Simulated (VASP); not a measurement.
# MgZn3 (P-6m2) in VASP: notebook

The runs below take MgZn3 through single point, with r2SCAN.

Program: VASP 6.6.1. These are calculated values, not measurements. Logs are shortened: lines on timing, memory, paths and dates and some standing lists are left out, and cuts for length are marked.

## (1) The cell of the first run

It takes space group P-6m2 (No. 187, hexagonal). The conventional cell has a = 2.932 Å, b = 2.932 Å, c = 8.618 Å, α = 90.00°, β = 90.00°, γ = 120.00°. Mg (site symmetry -6m2) has 6 Zn at 2.83 Å and 6 Mg at 2.93 Å within 3.7 Å. Zn (site symmetry -6m2) has 12 Zn at 2.65 to 2.93 Å within 3.5 Å. Zn (site symmetry 3m) has 9 Zn at 2.65 to 2.93 Å and 3 Mg at 2.83 Å within 3.5 Å.

## (2) Single point, r2SCAN

Contents of POSCAR:

```
MgZn3
1.0
    2.9321089621      0.0000000000      0.0000000000
   -1.4660544811      2.5392808479      0.0000000000
    0.0000000000      0.0000000000      8.6175140572
Mg Zn
1 3
Direct
    0.6666666667      0.3333333333      0.5000000000
    0.6666666667      0.3333333333      0.0000000000
    0.0000000000      0.0000000000      0.7638356623
    0.0000000000      0.0000000000      0.2361643377
```

Contents of INCAR.step1:

```
SYSTEM = MgZn3
ALGO = Normal
EDIFF = 1E-4
ENCUT = 520
GGA = PE
ISMEAR = 0
LASPH = .TRUE.
LCHARG = .FALSE.
LREAL = .FALSE.
LWAVE = .TRUE.
NBANDS = 27
NELM = 100
PREC = Accurate
SIGMA = 0.1
```

Contents of INCAR.step2:

```
SYSTEM = MgZn3
ALGO = Normal
EDIFF = 1E-7
ENCUT = 520
ISIF = 2
ISMEAR = 0
ISTART = 1
LASPH = .TRUE.
LCHARG = .FALSE.
LMIXTAU = .TRUE.
LREAL = .FALSE.
LWAVE = .FALSE.
METAGGA = R2SCAN
NBANDS = 27
NELM = 100
PREC = Accurate
SIGMA = 0.1
```

Contents of KPOINTS:

```
k-points
0
G
  18 18 6
  0 0 0
```

Potentials or basis: VASP PAW PBE potentials, release 64 (Mg, Zn).

Command:

```bash
cat potpaw_PBE.64/Mg/POTCAR potpaw_PBE.64/Zn/POTCAR > POTCAR
cp INCAR.step1 INCAR
mpirun -np 1 vasp_std > vasp.out
cp INCAR.step2 INCAR
mpirun -np 1 vasp_std > vasp.out
```

OUTCAR:

```text
SYSTEM = MgZn3
   EDIFF = 1E-7
   ENCUT = 520
   ISIF = 2
   ISMEAR = 0
   ISTART = 1
   LASPH = .TRUE.
   LREAL = .FALSE.
   METAGGA = R2SCAN
   NELM = 100
   PREC = Accurate

 ion  position               nearest neighbor table
   1  0.667  0.333  0.500-   3 2.83   4 2.83   3 2.83   4 2.83   3 2.83   4 2.83
   2  0.667  0.333  0.000-   3 2.65   4 2.65   3 2.65   4 2.65   3 2.65   4 2.65
   3  0.000  0.000  0.764-   2 2.65   2 2.65   2 2.65   1 2.83   1 2.83   1 2.83
   4  0.000  0.000  0.236-   2 2.65   2 2.65   2 2.65   1 2.83   1 2.83   1 2.83

  LATTYP: Found a hexagonal cell.
 ALAT       =     2.9321089621
 C/A-ratio  =     2.9390156262

  Lattice vectors:

 A1 = (   2.9321089621,   0.0000000000,   0.0000000000)
 A2 = (  -1.4660544811,   2.5392808479,   0.0000000000)
 A3 = (   0.0000000000,   0.0000000000,   8.6175140572)

Analysis of symmetry for initial positions (statically):
=====================================================================
 Subroutine PRICEL returns:
 Original cell was already a primitive cell.

 Routine SETGRP: Setting up the symmetry group for a
 hexagonal supercell.

 Subroutine GETGRP returns: Found 12 space group operations
 (whereof 12 operations were pure point group operations)
 out of a pool of 24 trial point group operations.

The static configuration has the point symmetry D_3h.

Analysis of symmetry for dynamics (positions and initial velocities):
=====================================================================
 Subroutine PRICEL returns:
 Original cell was already a primitive cell.

 Routine SETGRP: Setting up the symmetry group for a
 hexagonal supercell.

 Subroutine GETGRP returns: Found 12 space group operations
 (whereof 12 operations were pure point group operations)
 out of a pool of 24 trial point group operations.

The dynamic configuration has the point symmetry D_3h.

 Subroutine INISYM returns: Found 12 space group operations
 (whereof 12 operations are pure point group operations),
 and found     1 'primitive' translations

----------------------------------------------------------------------------------------

                                     Primitive cell

  volume of cell :      64.1613

  direct lattice vectors                    reciprocal lattice vectors
     2.932108962  0.000000000  0.000000000     0.341051446  0.196906144  0.000000000
    -1.466054481  2.539280848  0.000000000     0.000000000  0.393812288  0.000000000
     0.000000000  0.000000000  8.617514057     0.000000000  0.000000000  0.116042747

  length of vectors
     2.932108962  2.932108962  8.617514057     0.393812288  0.393812288  0.116042747

  position of ions in fractional coordinates (direct lattice)
     0.666666667  0.333333333  0.500000000
     0.666666667  0.333333333  0.000000000
     0.000000000  0.000000000  0.763835662
     0.000000000  0.000000000  0.236164338

  ion indices of the primitive-cell ions
   primitive index   ion index
                 1           1
                 2           2
                 3           3
                 4           4

----------------------------------------------------------------------------------------

 KPOINTS: k-points

Automatic generation of k-mesh.
 Grid dimensions read from file:
 generate k-points for:   18   18    6

 Generating k-lattice:

  Cartesian coordinates                     Fractional coordinates (reciprocal lattice)
     0.018947303  0.010939230  0.000000000     0.055555556  0.000000000  0.000000000
     0.000000000  0.021878460  0.000000000     0.000000000  0.055555556  0.000000000
     0.000000000  0.000000000  0.019340458     0.000000000  0.000000000  0.166666667

  Length of vectors
     0.021878460  0.021878460  0.019340458

  Shift w.r.t. Gamma in fractional coordinates (k-lattice)
     0.000000000  0.000000000  0.000000000

 Subroutine IBZKPT returns following result:
 ===========================================

 Found    148 irreducible k-points:

 Following reciprocal coordinates:
            Coordinates               Weight
  0.000000  0.000000  0.000000      1.000000
  0.055556  0.000000  0.000000      6.000000
  0.111111  0.000000  0.000000      6.000000
  0.166667 -0.000000  0.000000      6.000000
  0.222222  0.000000  0.000000      6.000000
  0.277778  0.000000  0.000000      6.000000
[... 16 lines left out ...]
  0.333333  0.111111  0.000000     12.000000
  0.388889  0.111111  0.000000     12.000000
 [... further k-points ...]
   k-points           NKPTS =    148   k-points in BZ     NKDIM =    148   number of bands    NBANDS=     27
   number of dos      NEDOS =    301   number of ions     NIONS =      4
   total plane-waves  NPLWV =  36864
   dimension x,y,z NGX =    24 NGY =   24 NGZ =   64
   dimension x,y,z NGXF=    48 NGYF=   48 NGZF=  128
   ions per type =               1   3
   NGX,Y,Z   is equivalent  to a cutoff of  13.61, 13.61, 12.35 a.u.
   NGXF,Y,Z  is equivalent  to a cutoff of  27.22, 27.22, 24.69 a.u.
 SYSTEM =  MgZn3
   PREC   = accura    normal or accurate (medium, high low for compatibility)
   ISTART =      1    job   : 0-new  1-cont  2-samecut
   ICHARG =      0    charge: 1-file 2-atom 10-const
   ISPIN  =      1    spin polarized calculation?
   LNONCOLLINEAR =      F non collinear calculations
   LSORBIT =      F    spin-orbit coupling
   LASPH  =      T    aspherical Exc in radial PAW
   ENCUT  =  520.0 eV  38.22 Ry    6.18 a.u.   5.45  5.45 16.02*2*pi/ulx,y,z
   NELM   =    100;   NELMIN=  2; NELMDL=  0     # of ELM steps
   EDIFF  = 0.1E-06   stopping-criterion for ELM
   LREAL  =      F    real-space projection
   EDIFFG = 0.1E-05   stopping-criterion for IOM
   NSW    =      0    number of steps for IOM
   IBRION =     -1    ionic relax: 0-MD 1-quasi-New 2-CG
   NFREE  =      0    steps in history (QN), initial steepest desc. (CG)
   ISIF   =      2    stress and relaxation
   ISYM   =      2    0-nonsym 1-usesym 2-fastsym
   POTIM  = 0.5000    time-step for ionic-motion
   TEBEG  =    0.0;   TEEND  =   0.0 temperature during run
   PSTRESS=    0.0 pullay stress
   NELECT =      38.0000    total number of electrons
   NUPDOWN=      -1.0000    fix difference up-down
   EMIN   =  10.00;   EMAX   =-10.00  energy-range for DOS
   EFERMI =   0.00;   METHOD = LEGACY
   ISMEAR =     0;   SIGMA  =   0.10  broadening in eV -4-tet -1-fermi 0-gaus
   EFERMI_NEDOS =   21; number of points for ismear=-14 and -15
   IALGO  =     38    algorithm
   IMIX   =      4    mixing-type and parameters
     AMIX     =   0.40;   BMIX     =  1.00
     AMIX_MAG =   1.60;   BMIX_MAG =  1.00
  volume/ion in A,a.u.               =      16.04       108.25
  Fermi-wavevector in a.u.,A,eV,Ry     =   1.374818  2.598029 25.716690  1.890123
  Thomas-Fermi vector in A             =   2.500210
   LORBIT       =      0    0 simple, 1 ext, 2 COOP (PROOUT), +10 PAW based schemes
   METAGGA = R2SCAN    functional components
   LHFCALC =     F    Hartree Fock is set to
   AEXX    =    0.0000 exact exchange contribution
   IVDW    =     0    specifies the selected vdW correction
   LEPSILON=     F    determine dielectric tensor
   LRPA    =     F    only Hartree local field effects (RPA)
 non-spin polarized calculation
 Gauss-broadening in eV      SIGMA  =   0.10
  energy-cutoff  :      520.00
  volume of cell :       64.16
 maximum number of plane-waves:      1772
 NGX is ok and might be reduce to    24
   NGX = 11   NGY = 11   NGZ = 33

 number of electron      38.0000008 magnetization

 Free energy of the ion-electron system (eV)
  ---------------------------------------------------
  ext. energy  EPLUGINS =         0.00000000
  ---------------------------------------------------
  free energy    TOTEN  =       -30.73051400 eV

  energy without entropy =      -30.72584898  energy(sigma->0) =      -30.72818149

 E-fermi :   3.2033     XC(G=0): -11.8224

 val. band max:        3.2015904156   @ k =   0.2778   0.2778   0.5000
 cond. band min:       3.2051027876   @ k =   0.3333   0.3333   0.0000
 fundamental gap:      0.0035123721
 Fermi energy:         3.2033491669

 k-point     1 :       0.0000    0.0000    0.0000
  band No.  band energies     occupation
      1      -7.2097      2.00000
      2      -5.4418      2.00000
      3      -5.4189      2.00000
      4      -4.8627      2.00000
      5      -4.8626      2.00000
      6      -4.8389      2.00000
[... 19 lines left out ...]
     26      17.5282      0.00000
     27      18.0386      0.00000

 k-point     2 :       0.0556    0.0000    0.0000
  band No.  band energies     occupation
      1      -7.1335      2.00000
      2      -5.3952      2.00000
      3      -5.3883      2.00000
      4      -4.8842      2.00000
      5      -4.8552      2.00000
      6      -4.8502      2.00000
[... 19 lines left out ...]
     26      16.9764      0.00000
     27      17.4640      0.00000

 k-point     3 :       0.1111    0.0000    0.0000
  band No.  band energies     occupation
      1      -6.9080      2.00000
      2      -5.3335      2.00000
      3      -5.2478      2.00000
      4      -4.9273      2.00000
      5      -4.8939      2.00000
      6      -4.8262      2.00000
[... 19 lines left out ...]
     26      14.9411      0.00000
     27      16.6010      0.00000

 k-point     4 :       0.1667   -0.0000    0.0000
  band No.  band energies     occupation
      1      -6.5461      2.00000
      2      -5.2628      2.00000
      3      -5.1126      2.00000
      4      -4.9663      2.00000
      5      -4.9094      2.00000
      6      -4.8217      2.00000
[... 19 lines left out ...]
     26      14.0483      0.00000
     27      15.6358      0.00000
[... 516 lines left out ...]
      4      -4.9596      2.00000
      5      -4.9355      2.00000
      6      -4.8536      2.00000
[... 19 lines left out ...]
     26      11.2852      0.00000
     27      13.0777      0.00000

 k-point    23 :       0.3333    0.1111    0.0000
  band No.  band energies     occupation
      1      -5.3481      2.00000
      2      -5.2906      2.00000
      3      -5.2253      2.00000
      4      -4.9510      2.00000
      5      -4.9232      2.00000
      6      -4.8971      2.00000
[... 19 lines left out ...]
     26      10.7505      0.00000
     27      11.5129      0.00000

 k-point    24 :       0.3889    0.1111    0.0000
  band No.  band energies     occupation
      1      -5.3532      2.00000
      2      -5.3267      2.00000
      3      -5.2504      2.00000
      4      -4.9570      2.00000
      5      -4.9285      2.00000
      6      -4.9094      2.00000
[... 19 lines left out ...]
     26      10.0300      0.00000
     27      10.3325      0.00000

 [... further k-points ...]
[... 5 lines left out ...]
  --------------------------------------------------------------------------------------
  -------------------------------------------------------------------------------------
  Total       -0.0098251     -0.0098251      0.0805246      0.0000000      0.0000000      0.0000000
  in kB       -0.2453445     -0.2453445      2.0107880      0.0000000      0.0000000      0.0000000
  external PRESSURE =       0.5066997 kB  Pullay stress =       0.0000000 kB

 VOLUME and BASIS-vectors are now :
 -----------------------------------------------------------------------------
  energy-cutoff  :      520.00
  volume of cell :       64.16
      direct lattice vectors                 reciprocal lattice vectors
     2.932108962  0.000000000  0.000000000     0.341051446  0.196906144  0.000000000
    -1.466054481  2.539280848  0.000000000     0.000000000  0.393812288  0.000000000
     0.000000000  0.000000000  8.617514057     0.000000000  0.000000000  0.116042747

 POSITION                                       TOTAL-FORCE (eV/Angst)
 -----------------------------------------------------------------------------------
      1.46605      0.84643      4.30876         0.000000      0.000000      0.000000
      1.46605      0.84643      0.00000         0.000000     -0.000000      0.000000
      0.00000      0.00000      6.58236        -0.000000      0.000000     -0.027280
      0.00000      0.00000      2.03515        -0.000000      0.000000      0.027280
 -----------------------------------------------------------------------------------
    total drift:                                0.000002     -0.000001      0.000000

  FREE ENERGIE OF THE ION-ELECTRON SYSTEM (eV)
  ---------------------------------------------------
  free  energy   TOTEN  =       -30.7305140038 eV

  energy  without entropy=      -30.7258489812  energy(sigma->0) =      -30.72818149
```

It took 5.8 min on 1 thread of Intel Xeon 6975P-C (Granite Rapids), shared host; peak memory 0.35 GiB.

What came out:

```
Free energy            : -30.7305 eV
Pressure               : 0.1 GPa
Largest force          : 0.027 eV/Å
Band gap on the k mesh : zero (bands 19 and 20 overlap by 2.79 eV)
```

Forces in eV/Å, atoms in the order of the input:
```
Mg   0.000  0.000  0.000
Zn   0.000  0.000  0.000
Zn   0.000  0.000 -0.027
Zn   0.000  0.000  0.027
```

Stress tensor (GPa, compression positive):
```
-0.02  0.00  0.00
 0.00 -0.02  0.00
 0.00  0.00  0.20
```

Caveat: the PAW data sets were made with another functional, which shifts forces and pressure a little.

## (3) Single point, r2SCAN (16.52 Å³/atom)

This run uses another cell than the first one, of 16.52 Å³/atom.

Contents of POSCAR:

```
MgZn3
1.0
    2.9674372436      0.0000000000      0.0000000000
   -1.4837186218      2.5698760371      0.0000000000
    0.0000000000      0.0000000000      8.6659534086
Mg Zn
1 3
Direct
    0.6666666667      0.3333333333      0.5000000000
    0.6666666667      0.3333333333      0.0000000000
    0.0000000000      0.0000000000      0.7648446489
    0.0000000000      0.0000000000      0.2351553511
```

Contents of INCAR.step1:

```
SYSTEM = MgZn3
PREC = Accurate ; ENCUT = 520
ISMEAR = 0 ; SIGMA = 0.1
LREAL = .FALSE. ; LASPH = .TRUE.
NELM = 60 ; NBANDS = 27
GGA = PE ; ALGO = Normal
EDIFF = 1E-4 ; LWAVE = .TRUE.
LCHARG = .FALSE.
```

Contents of INCAR.step2:

```
SYSTEM = MgZn3
PREC = Accurate ; ENCUT = 520
EDIFF = 1E-7 ; ISMEAR = 0
SIGMA = 0.1 ; LREAL = .FALSE.
LASPH = .TRUE. ; NELM = 60
ALGO = Normal ; ISIF = 2
LWAVE = .FALSE. ; LCHARG = .FALSE.
METAGGA = R2SCAN ; LMIXTAU = .TRUE.
NBANDS = 27 ; ISTART = 1
```

Contents of KPOINTS:

```
Automatic mesh
0
G
  18 18 6
  0 0 0
```

Potentials or basis: VASP PAW PBE potentials, release 64 (Mg, Zn).

Command:

```bash
cat potpaw_PBE.64/Mg/POTCAR potpaw_PBE.64/Zn/POTCAR > POTCAR
cp INCAR.step1 INCAR
mpirun -np 1 vasp_std > vasp.out
cp INCAR.step2 INCAR
mpirun -np 1 vasp_std > vasp.out
```

Wall time 5.7 min (1 thread of Intel Xeon 6975P-C (Granite Rapids), shared host); peak memory 0.36 GiB.

The run converged. Its results:

```yaml
Free_energy: -30.7186 eV
Pressure: -1.7 GPa
Largest_force: 0.021 eV/Å
Band_gap_on_the_k_mesh: zero (bands 19 and 20 overlap by 2.74 eV)
```

Forces in eV/Å, atoms in the order of the input:
```
Mg   0.000  0.000  0.000
Zn   0.000  0.000  0.000
Zn   0.000  0.000 -0.021
Zn   0.000  0.000  0.021
```

Stress tensor (GPa, compression positive):
```
-1.77  0.00  0.00
 0.00 -1.77  0.00
 0.00  0.00 -1.54
```

Levels at points of the mesh, in eV from the Fermi level:
```tsv
k point	band 15	band 16	band 17	band 18	band 19	band 20	band 21	band 22	band 23	band 24
(0.00, 0.00, 0.00)	-7.42	-7.31	-7.31	-7.09	-1.90	0.13	9.21	10.18	12.50	12.50
(0.50, 0.00, 0.00)	-7.26	-3.59	-3.47	-2.11	-1.88	-1.07	0.19	3.83	5.01	5.97
(0.00, 0.00, 0.50)	-7.42	-7.31	-7.31	-4.85	-4.68	3.38	4.71	12.92	12.92	13.06
(0.50, 0.00, 0.50)	-7.26	-3.40	-3.22	-2.70	-2.66	0.58	1.50	1.97	2.14	7.22
```

Caveat: the PAW data sets were made with another functional, which shifts forces and pressure a little.
